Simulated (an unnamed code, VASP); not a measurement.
# ZrP2 (Pnma) in two plane-wave programs, part 2 of 2

One calculation is typed for both programs; each brings its own data sets. How far apart do they land? The cell is taken from a series of runs on this material, whose earlier steps may have relaxed, scaled, displaced or heated it; both programs get it as it stands.

VASP 6.6.1 and the unnamed code.

So far: Starting point; VASP: relaxation of cell and atoms, r2SCAN.

### 3. The unnamed code: relaxation of cell and atoms, r2SCAN

Level of this step: the unnamed code beside VASP: Kohn-Sham DFT, plane waves, r2SCAN (unnamed code).

The unnamed code runs on its default PAW (the set named soft_2) files.

The same cell, functional, mesh and smearing now go to the unnamed code.

File input.yaml:

```yaml
crystal:
  lattice:
    - [6.5259105, 0.0, 0.0]
    - [0.0, 3.5256216, 0.0]
    - [0.0, 0.0, 8.7882797]
  atoms:
    - { symbol: Zr, position: [0.28115217, 0.25, 0.83705528] }
    - { symbol: Zr, position: [0.71884783, 0.75, 0.16294472] }
    - { symbol: Zr, position: [0.78115217, 0.25, 0.66294472] }
    - { symbol: Zr, position: [0.21884783, 0.75, 0.33705528] }
    - { symbol: P, position: [0.90407982, 0.25, 0.3552448] }
    - { symbol: P, position: [0.09592018, 0.75, 0.6447552] }
    - { symbol: P, position: [0.40407982, 0.25, 0.1447552] }
    - { symbol: P, position: [0.59592018, 0.75, 0.8552448] }
    - { symbol: P, position: [0.60700786, 0.75, 0.46075088] }
    - { symbol: P, position: [0.39299214, 0.25, 0.53924912] }
    - { symbol: P, position: [0.10700786, 0.75, 0.03924912] }
    - { symbol: P, position: [0.89299214, 0.25, 0.96075088] }
basis:
  ecutwfc: 500
  xc_grid: 2
hamiltonian:
  xc: r2scan
kpoints:
  mp_grid: { grid: [6, 11, 5] }
scf:
  occupations: { method: fermi_dirac, width: 0.05 }
  max_iter: 150
output:
  forces: true
  stress: true
relax:
  f_tol: 0.01
  max_steps: 60
  cell: {}
checkpoint:
  write: "../r2scan.run"
  compress: false
  write_wavefunctions: false
  write_every: 100000
```

The run is started by

```
$ dft run input.yaml --threads 1 --pin off --max-ram 2355MiB --backend cpu --events-out ev --progress --plain --runs-dir out
```

Numbers of over 12 decimals in the logs are rounded to 6 here.

Output:

```text
Engine: dft, aarch64-unknown-linux-gnu
Pseudopotentials: kind: paw
Pseudopotential: Zr, paw, valence charge 12, recommended cutoff 500 eV (meta_gga), Zr.paw
Pseudopotential: P, paw, valence charge 5, recommended cutoff 500 eV (meta_gga), P.paw
Functional definition: r2SCAN
  parameter k0 = 0.174
  parameter k1 = 0.065
  parameter a1 = 4.9479
  exchange = r2scan_x(k0 = k0, k1 = k1, a1 = a1)
  correlation = r2scan_c
Crystal: 12 atoms, lattice volume = 202.200 Å³
Basis set: ecut = 500 eV, 5167 PW (Γ), exchange–correlation on 96×54×144 points (8 copies of the dense FFT grid, shifted against one another)
Bands: 56, of which v1, the nominal top of the filled ones, is band 44 counted from 1 (43 counted from 0)
Symmetry: 8 space group operations
Space group: Pnma (ITA 62), of the structure as read, at distance tolerance 5.9e-5 Å
k-points: 72 of 330
Non-local potential: Zr, projectors of the file, l = 0: 3, l = 1: 2, l = 2: 2, l = 3: 2
Non-local potential: P, projectors of the file, l = 0: 2, l = 1: 2, l = 2: 2
PAW form: soft (Blöchl's): semilocal exchange-correlation on the pseudo side does not see the compensation charge
PAW frozen core: Zr, regenerated for the run's functional (the file was generated under x = pbe(κ = 0.804, μ = 0.219515), c = pbe(β = 0.066725))
PAW frozen core: P, regenerated for the run's functional (the file was generated under x = pbe(κ = 0.804, μ = 0.219515), c = pbe(β = 0.066725))
PAW one-centre angular grid: Zr, 590 points (default); XC on 160 Gauss nodes
PAW one-centre angular grid: P, 302 points (default); XC on 160 Gauss nodes
Initial density: superposition of atomic densities (neutral atoms: chi_scale 0, normalization atom), corrected by the library's trained network
Initial wavefunctions: pseudopotential atomic-orbital guess
Functional: x = r2scan, c = r2scan; τ floored in thin density (d = 2e-4 eV/Å³)
SCF iter   1: F=—  HF=-22866.150344 eV  |F-HF|=—  |Δ(HF+E_count)|=         —  Δρ=7.87e-3  dr2=1.43e-1  dr2_τ=8.40e-2  ethr=1.77e-3  ⟨swp⟩=7.7  Hψ=18927  notcnv=0  defer=24
preconditioner: auto → Kerker (q_TF=auto, 2.375 Å⁻¹)  [metal: Δε(μ)=0.012 eV  Ē_g=7.930 eV  σ=0.050 eV  W_gap=0.06  n_scr=48 (ndim 8)  ℏωp=19.5 eV  f_vac=0.000  D(μ)=1.34/eV (n_scr^D=4)]
SCF iter   2: F=—  HF=-22866.475148 eV  |F-HF|=—  |Δ(HF+E_count)|=   3.25e-1  Δρ=5.15e-3  dr2=5.88e-2  dr2_τ=3.23e-3  ethr=1.63e-4  ⟨swp⟩=3.0  Hψ=8566  notcnv=0  defer=216
SCF iter   3: F=—  HF=-22866.482699 eV  |F-HF|=—  |Δ(HF+E_count)|=   7.55e-3  Δρ=1.52e-3  dr2=9.49e-3  dr2_τ=6.31e-4  ethr=6.68e-5  ⟨swp⟩=3.0  Hψ=7711  notcnv=0  defer=216
SCF iter   4: F=—  HF=-22866.481088 eV  |F-HF|=—  |Δ(HF+E_count)|=   1.61e-3  Δρ=4.13e-4  dr2=3.16e-4  dr2_τ=4.01e-5  ethr=1.08e-5  ⟨swp⟩=2.0  Hψ=5229  notcnv=0  defer=216
SCF iter   5: F=—  HF=-22866.481231 eV  |F-HF|=—  |Δ(HF+E_count)|=   1.43e-4  Δρ=1.10e-4  dr2=3.50e-5  dr2_τ=5.32e-7  ethr=3.60e-7  ⟨swp⟩=2.0  Hψ=6511  notcnv=0  defer=216
SCF iter   6: F=—  HF=-22866.481220 eV  |F-HF|=—  |Δ(HF+E_count)|=   1.13e-5  Δρ=2.21e-5  dr2=2.11e-6  dr2_τ=2.75e-8  ethr=3.98e-8  ⟨swp⟩=2.0  Hψ=5689  notcnv=0  defer=216
SCF iter   7: F=—  HF=-22866.481221 eV  |F-HF|=—  |Δ(HF+E_count)|=   4.61e-7  Δρ=5.95e-6  dr2=1.28e-7  dr2_τ=6.60e-9  ethr=2.39e-9  ⟨swp⟩=2.0  Hψ=5815  notcnv=0  defer=216
SCF iter   8: F=-22866.481221 eV  HF=-22866.481221 eV  |F-HF|=4.87e-10  |Δ(HF+E_count)|=   1.98e-8  Δρ=1.23e-6  dr2=4.30e-9  dr2_τ=1.13e-10  ethr=1.14e-10  ⟨swp⟩=4.0  Hψ=12670  notcnv=0
SCF 1 converged in 8 iterations: F = -22866.481221 eV  dr2 = 4.30e-9
  greatest PAW one-centre occupation: 0.989 electrons in one spin orbital (limit 2), on the Zr atom at site 3 (counted from 0), in its partial waves of l = 0
relax step   1: F+E_penalty+E_count = -22866.48122068 eV  Δ(F+E_penalty+E_count) = +0.000e0 eV  max|allowed force component| = 5.864e-2 eV/Å  Δτ_max = 0.0000 Å  P = +0.019 GPa  Ω = 202.200 Å³  (8 SCF iters, dr2 threshold 1.00e-7 eV, accepted)
[...]
relax step   2: F+E_penalty+E_count = -22866.48148497 eV  Δ(F+E_penalty+E_count) = -2.643e-4 eV  max|allowed force component| = 4.445e-2 eV/Å  Δτ_max = 0.0182 Å  P = +0.025 GPa  Ω = 202.185 Å³  energy of the carried Pulay correction = +4.610e-6 eV  (6 SCF iters, dr2 threshold 2.15e-7 eV, accepted)
[...]
relax step   3: F+E_penalty+E_count = -22866.48285094 eV  Δ(F+E_penalty+E_count) = -1.366e-3 eV  max|allowed force component| = 1.479e-2 eV/Å  Δτ_max = 0.0086 Å  P = -0.002 GPa  Ω = 202.149 Å³  energy of the carried Pulay correction = +1.578e-5 eV  (5 SCF iters, dr2 threshold 1.23e-7 eV, accepted)
[...]
relax step   4: F+E_penalty+E_count = -22866.48292978 eV  Δ(F+E_penalty+E_count) = -7.884e-5 eV  max|allowed force component| = 3.901e-3 eV/Å  Δτ_max = 0.0017 Å  P = -0.004 GPa  Ω = 202.140 Å³  energy of the carried Pulay correction = +1.836e-5 eV  (5 SCF iters, dr2 threshold 1.37e-8 eV, accepted)
[...]
relax step   5: F+E_penalty+E_count = -22866.48291135 eV  Δ(F+E_penalty+E_count) = +1.843e-5 eV  max|allowed force component| = 3.904e-3 eV/Å  Δτ_max = 0.0000 Å  P = -0.004 GPa  Ω = 202.140 Å³  stress off target by 2.59e-2 GPa  SCF on the basis re-selected at this cell (its energy is not comparable with the rows above)  (4 SCF iters)
basis re-selected at this cell: Δ(F+E_penalty+E_count) = +1.843e-5 eV, ΔP = -0.000 GPa vs the last step (what re-selecting the basis moved, of the pressure what is left beyond the Pulay correction that the steps carried, after the strain that the cell walked since its last selection, with what the two solves' SCF thresholds leave and, on support functions, any second-order correction that the steps lacked; it is no m [...]
SCF converged after 4 iterations
Free energy (F): -22866.482911 eV
Harris-Foulkes:  -22866.482911 eV  (|F-HF|=4.37e-11)
Internal energy: -22866.470085 eV  (E = F + TS)
E sigma→0 (E₀):  -22866.476498 eV
Entropy (-TS):   -0.012827 eV (-1.069 meV/atom)
Fermi energy:    12.980604 eV
--- Per-component energies (eV) ---
  E_band       = -277.239333
  E_kinetic    = 1904.695008
  E_local      = -2977.470378  (includes V_loc(G=0)·N_el)
  E_nonlocal   = 578.348319
  E_hartree    = 953.972325
  E_xc         = -1100.995274
  E_vxc        = -1379.697207  (∫ρ·V_xc dr)
  E_paw        = -16488.417325  (= ΣΔE_a)
  E_vpaw       = -383.985631  (= ΣTr[D̂ρ^β])
  E_aug_tail   = 0.000044  (compensation charges beyond the density's cutoff)
  E_vtau       = 72.926012  (kinetic-family band-sum trace: ∫τ·v_τ [+ j·A + Jᵃ·Aᵃ] dr)
  E_ewald      = -5735.217099
  E_core_change = -1.385704  (= ΣΔE_core)
  E_smearing   = -0.012827  (= −TS)
  E_closure    = 0.000000  (closes the sum)
  Σ components = -22866.482911   (vs F -22866.482911, Δ=0.00e0)
--- Forces (eV/Å), atoms counted from 1 ---
  atom   1  Zr    -0.00082792    -0.00000000     0.00014070
  atom   2  Zr     0.00082792     0.00000000    -0.00014070
  atom   3  Zr    -0.00082792     0.00000000    -0.00014070
  atom   4  Zr     0.00082792     0.00000000     0.00014070
  atom   5  P     -0.00367893     0.00000000     0.00087314
  atom   6  P      0.00367893    -0.00000000    -0.00087314
  atom   7  P     -0.00367893    -0.00000000    -0.00087314
  atom   8  P      0.00367893     0.00000000     0.00087314
  atom   9  P      0.00390356     0.00000000     0.00215819
  atom  10  P     -0.00390356     0.00000000    -0.00215819
  atom  11  P      0.00390356     0.00000000    -0.00215819
  atom  12  P     -0.00390356     0.00000000     0.00215819
  max |Σ_I F_I| component: 8.67e-18 eV/Å
--- Stress (GPa, compression-positive) ---
       -0.025851      -0.000000      -0.000000
       -0.000000       0.006087      -0.000000
       -0.000000      -0.000000       0.008679
  P = ⅓ Tr σ = -0.0037 GPa (-0.037 kbar)
--- Relaxed structure (4 steps of the walk, 4 accepted, 1 SCFs on fresh bases) ---
  F+E_penalty+E_count = -22866.48291135 eV   max|allowed force component| = 3.904e-3 eV/Å   (the final SCF, on the basis selected at the relaxed cell)
  cell:  # Å, volume = 202.1403 Å³
    - [6.518104, 0.0, 0.0]
    - [0.0, 3.526559, 0.0]
    - [0.0, 0.0, 8.793880]
  atoms:
    - { symbol: Zr, position: [0.281429, 0.25, 0.837698] }
    - { symbol: Zr, position: [0.718571, 0.750000, 0.162302] }
    - { symbol: Zr, position: [0.781429, 0.25, 0.662302] }
    - { symbol: Zr, position: [0.218571, 0.750000, 0.337698] }
    - { symbol: P, position: [0.903021, 0.25, 0.354552] }
    - { symbol: P, position: [0.096979, 0.750000, 0.645448] }
    - { symbol: P, position: [0.403021, 0.25, 0.145448] }
    - { symbol: P, position: [0.596979, 0.750000, 0.854552] }
    - { symbol: P, position: [0.607827, 0.750000, 0.460526] }
    - { symbol: P, position: [0.392173, 0.25, 0.539474] }
    - { symbol: P, position: [0.107827, 0.750000, 0.039474] }
    - { symbol: P, position: [0.892173, 0.25, 0.960526] }
```

Run time: 7.3 min. Hardware: 1 thread of Arm Neoverse V1, shared host.

The column dr2 measures how far the density is from self-consistency, as an energy; F and HF (Harris–Foulkes) agree once it is small.

### 4. Differences

Known differences besides the potentials themselves: VASP keeps PBE cores, the unnamed code makes them for the functional; the cutoff is 500 eV in the unnamed code and 550 eV in VASP; the unnamed code adds a Pulay correction to the stress that steers its cell, VASP none. Total energies have different zeros and are not compared.

Both answers:

| quantity | unnamed code | VASP | difference |
| --- | --- | --- | --- |
| volume (Å³) | 202.14 | 201.94 | +0.10 % |
| edge a after relaxation, in the typed setting (Å) | 6.518 | 6.517 | +0.02 % |
| edge b after relaxation, in the typed setting (Å) | 3.527 | 3.525 | +0.03 % |
| edge c after relaxation, in the typed setting (Å) | 8.794 | 8.790 | +0.04 % |

### 5. Outcome

- difference in volume (relaxation of cell and atoms, r2SCAN): 0.10 %

**Reading.** The difference in volume is 0.10 % (relaxation of cell and atoms, r2SCAN), within the 1.2 % picked in this series as the mark of a large difference, as far as the stopping tolerances let one tell. Such differences can come from data sets, numerical settings and the points named under the comparisons, not from the functional's error against experiment.

[Lines on the potential files, build, host, timing and source positions are cut from VASP's logs without a mark.]

[Logs are printed without paths, hosts, clocks, repeated set-up lines and the standing remarks that a program may print on its own settings, such as how far it seeks lower states.]

[Hosts, paths, dates, database ids (printed as entryN), source tags and the programs' standing remarks are cut or masked in the printed files.]

[VASP runs that did not converge can be left out without a line of their own.]
